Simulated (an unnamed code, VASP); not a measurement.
# CaHCl in two plane-wave programs, part 3 of 3

One calculation is typed for both programs; each brings its own data sets and cutoff. How far apart do they land? The structure shown is the end of the VASP relaxation below.

VASP 6.6.1 and the unnamed code.

So far: Set-up; VASP: relaxation, LDA; the unnamed code: single point, LDA; Differences; the unnamed code: band structure, LDA.

## 6. VASP: band structure, LDA

Level of this step: LDA; plane waves and PAW (Cl, Ca_pv, H) (VASP).

The same cell, functional (in two slightly different forms), mesh and smearing now go to VASP, with its own data sets and cutoff.

INCAR

```
SYSTEM = CaHCl
PREC = Normal
ENCUT = 300
EDIFF = 1E-06
NELM = 120
ISMEAR = 0
SIGMA = 0.05
LREAL = Auto
ALGO = Fast
GGA = CA
NBANDS = 88
LORBIT = 11
LWAVE = .TRUE.
LCHARG = .TRUE.
IDIPOL = 3
LDIPOL = .TRUE.
DIPOL = 0.5 0.5 0.5
LVHAR = .TRUE.
LVACPOTAV = .TRUE.
LELF = .TRUE.
NEDOS = 1500
```

POSCAR

```
CaHCl
1.0
    3.8510000000      0.0000000000      0.0000000000
    0.0000000000      3.8510000000      0.0000000000
    0.0000000000      0.0000000000     32.9072100000
Cl Ca H
6 6 6
Direct
    0.5000000000      0.0000000000      0.7637170031
    0.0000000000      0.5000000000      0.6262184194
    0.5000000000      0.0000000000      0.5680003360
    0.0000000000      0.5000000000      0.4319996640
    0.5000000000      0.0000000000      0.3737815806
    0.0000000000      0.5000000000      0.2362829969
    0.0000000000      0.5000000000      0.7315833695
    0.5000000000      0.0000000000      0.6558952479
    0.0000000000      0.5000000000      0.5383454022
    0.5000000000      0.0000000000      0.4616545978
    0.0000000000      0.5000000000      0.3441047521
    0.5000000000      0.0000000000      0.2684166305
    0.5000000000      0.5000000000      0.6938646918
    0.0000000000      0.0000000000      0.6938646918
    0.5000000000      0.5000000000      0.5000000000
    0.0000000000      0.0000000000      0.5000000000
    0.5000000000      0.5000000000      0.3061353082
    0.0000000000      0.0000000000      0.3061353082
```

KPOINTS

```
Automatic mesh
0
Gamma
6 6 1
0 0 0
```

KPOINTS_OPT

```
Line mode
14
Line-mode
Reciprocal
  0.50000000   0.50000000   0.00000000 M
  0.00000000   0.00000000   0.00000000 GAMMA

  0.00000000   0.00000000   0.00000000 GAMMA
  0.00000000   0.50000000   0.00000000 X

  0.00000000   0.50000000   0.00000000 X
  0.50000000   0.50000000   0.00000000 M
```

Potentials, in the order of the species: Cl, Ca_pv and H (LDA family, release 64).

Launch:

```bash
$ mpirun -np 4 vasp_std
```

Numbers of over 12 decimals in the logs are rounded to 6 here.

The program printed:

```text
[banner, memory and clock lines left out]
running    4 mpi-ranks, on    1 nodes
[...]
LDA part: xc-table for (Slater(with rela. corr.)+CA(PZ))
 , standard interpolation
 POSCAR, INCAR and KPOINTS ok, starting setup
[...]
entering main loop
       N       E                     dE             d eps       ncg     rms          rms(c)
DAV:   1     0.126160298661E+04    0.12616E+04   -0.21598E+04  2256   0.114E+03
DAV:   2     0.316118009764E+03   -0.94548E+03   -0.86798E+03  1768   0.445E+02
DAV:   3    -0.218530225377E+02   -0.33797E+03   -0.31454E+03  2104   0.173E+02
DAV:   4    -0.768309191052E+02   -0.54978E+02   -0.53992E+02  2648   0.864E+01
[...]
RMM:  21    -0.763903648669E+02   -0.11986E-04   -0.28257E-06  2233   0.651E-03    0.717E-04
RMM:  22    -0.763903706955E+02   -0.58286E-05   -0.17748E-06  2118   0.550E-03    0.509E-04
RMM:  23    -0.763903716204E+02   -0.92491E-06   -0.15173E-06  1997   0.543E-03
|                                                                             |
[...]
|     workfunction values.                                                    |
|                                                                             |

   1 F= -.76390372E+02 E0= -.76390372E+02  d E =-.970788E-12
 Start KPOINTS_OPT (optional k-point list driver)
k-point batch [1-10\42]
       N       E                     dE             ncg
DAV:   1     0.199165262405E+04   -0.16094E+05     2248
DAV:   2    -0.728343676018E+04   -0.92751E+04     1768
DAV:   3    -0.105891774344E+05   -0.33057E+04     2056
DAV:   4    -0.111229693426E+05   -0.53379E+03     2752
[...]
DAV:   9    -0.111512570625E+05   -0.13248E-03     2880
DAV:  10    -0.111512570736E+05   -0.11068E-04     2864
DAV:  11    -0.111512570741E+05   -0.55515E-06     1512
[...]
k-point batch [41-42\42]
       N       E                     dE             ncg
DAV:   1     0.186758595346E+05   -0.49450E+04      456
DAV:   2     0.168670095382E+05   -0.18088E+04      352
DAV:   3     0.162595494207E+05   -0.60746E+03      408
DAV:   4     0.161633664135E+05   -0.96183E+02      536
[...]
DAV:   9     0.161585805092E+05   -0.19553E-04      592
DAV:  10     0.161585805077E+05   -0.15694E-05      592
DAV:  11     0.161585805076E+05   -0.77926E-07      336
 writing wavefunctions
```

From OUTCAR (step 6):

```text
  Total       -9.5256394     -9.5256394     -1.8958098      0.0000000      0.0000000      0.0000000
  in kB      -31.2727894    -31.2727894     -6.2239664      0.0000000      0.0000000      0.0000000
  external PRESSURE =     -22.9231817 kB  Pullay stress =       0.0000000 kB

 POSITION                                       TOTAL-FORCE (eV/Angst)
 -----------------------------------------------------------------------------------
      1.92550      0.00000     25.13180         0.000000     -0.000000     -0.022187
      0.00000      1.92550     20.60710        -0.000000     -0.000000     -0.009819
      1.92550      0.00000     18.69131        -0.000000     -0.000000      0.003035
      0.00000      1.92550     14.21590         0.000000      0.000000     -0.003035
      1.92550      0.00000     12.30011         0.000000      0.000000      0.009819
      0.00000      1.92550      7.77541         0.000000      0.000000      0.022187
      0.00000      1.92550     24.07437         0.000000     -0.000000     -0.017345
      1.92550      0.00000     21.58368         0.000000      0.000000      0.009275
      0.00000      1.92550     17.71545         0.000000      0.000000     -0.008717
      1.92550      0.00000     15.19176         0.000000      0.000000      0.008717
      0.00000      1.92550     11.32353        -0.000000     -0.000000     -0.009275
      1.92550      0.00000      8.83284         0.000000      0.000000      0.017345
      1.92550      1.92550     22.83315         0.000000      0.000000      0.000583
      0.00000      0.00000     22.83315         0.000000      0.000000      0.000583
[...]
-----------------------------------------------------------------------------------
    total drift:                                0.000000      0.000000     -0.000000

  FREE ENERGIE OF THE ION-ELECTRON SYSTEM (eV)
  ---------------------------------------------------
  free  energy   TOTEN  =       -76.3903716204 eV

  energy  without entropy=      -76.3903716204  energy(sigma->0) =      -76.39037162

[... 1 part as in an earlier step ...]

[... 2 further parts left out ...]
[key lines of the parts left out:]
E-fermi :  -1.2559
```

## 7. Comparison

Compared:

| quantity | unnamed code | VASP | difference |
| --- | --- | --- | --- |
| gap over the path points (eV) | 3.706 | 3.710 | -0.004 |

Levels at points of the path, from each program's valence-band top (eV; 4 filled, then empty):

| k (reciprocal lattice) | unnamed code | VASP |
| --- | --- | --- |
| 0.500 0.500 0.000 | -0.71 -0.71 -0.56 -0.56 4.46 4.46 4.84 | -0.72 -0.72 -0.57 -0.57 4.46 4.46 4.84 |
| 0.462 0.462 0.000 | -0.70 -0.70 -0.56 -0.55 4.49 4.50 4.85 | -0.71 -0.71 -0.57 -0.56 4.49 4.50 4.85 |
| 0.423 0.423 0.000 | -0.67 -0.66 -0.56 -0.51 4.55 4.61 4.87 | -0.68 -0.67 -0.57 -0.52 4.55 4.61 4.87 |
| 0.346 0.346 0.000 | -0.54 -0.52 -0.51 -0.37 4.71 4.81 4.91 | -0.55 -0.52 -0.51 -0.38 4.71 4.80 4.91 |
| 0.308 0.308 0.000 | -0.46 -0.45 -0.42 -0.28 4.80 4.80 4.95 | -0.46 -0.45 -0.43 -0.28 4.79 4.79 4.95 |
| 0.231 0.231 0.000 | -0.33 -0.31 -0.23 -0.10 4.66 4.88 5.05 | -0.33 -0.31 -0.23 -0.10 4.66 4.88 5.05 |
| 0.192 0.192 0.000 | -0.28 -0.21 -0.15 -0.04 4.61 4.84 4.90 | -0.29 -0.22 -0.15 -0.04 4.61 4.83 4.91 |
| 0.154 0.154 0.000 | -0.24 -0.15 -0.10 -0.01 4.52 4.62 4.68 | -0.24 -0.15 -0.10 -0.01 4.53 4.62 4.69 |
| 0.077 0.077 0.000 | -0.16 -0.11 -0.09 -0.03 3.93 4.15 4.34 | -0.17 -0.11 -0.08 -0.03 3.93 4.16 4.34 |
| 0.038 0.038 0.000 | -0.15 -0.12 -0.11 -0.06 3.76 4.01 4.20 | -0.16 -0.12 -0.10 -0.06 3.77 4.01 4.21 |

At this near-relaxed geometry the largest component of a force difference is 11 meV/Å. Among the levels compared at these points, filled levels agree within 8 meV and empty ones within 7 meV.

## 8. Outcome

| Quantity | Value |
| --- | --- |
| difference in gap on the k mesh (single point, LDA) | -0.0013 eV |
| difference in gap over the path points (band structure, LDA) | -0.0041 eV |

In words: The difference in gap over the path points is -0.0041 eV (band structure, LDA), within the 0.08 eV picked in this series as the mark of a large difference. Such differences can come from data sets, numerical settings and the points named under the comparisons, not from the functional's error against experiment.

[Lines on the potential files, build, host, timing and source positions are cut from VASP's logs without a mark.]

[Logs are printed without paths, hosts, clocks, repeated set-up lines and the standing remarks that a program may print on its own settings, such as how far it seeks lower states.]

[Hosts, paths, dates, database ids (printed as entryN), source tags and the programs' standing remarks are cut or masked in the printed files.]
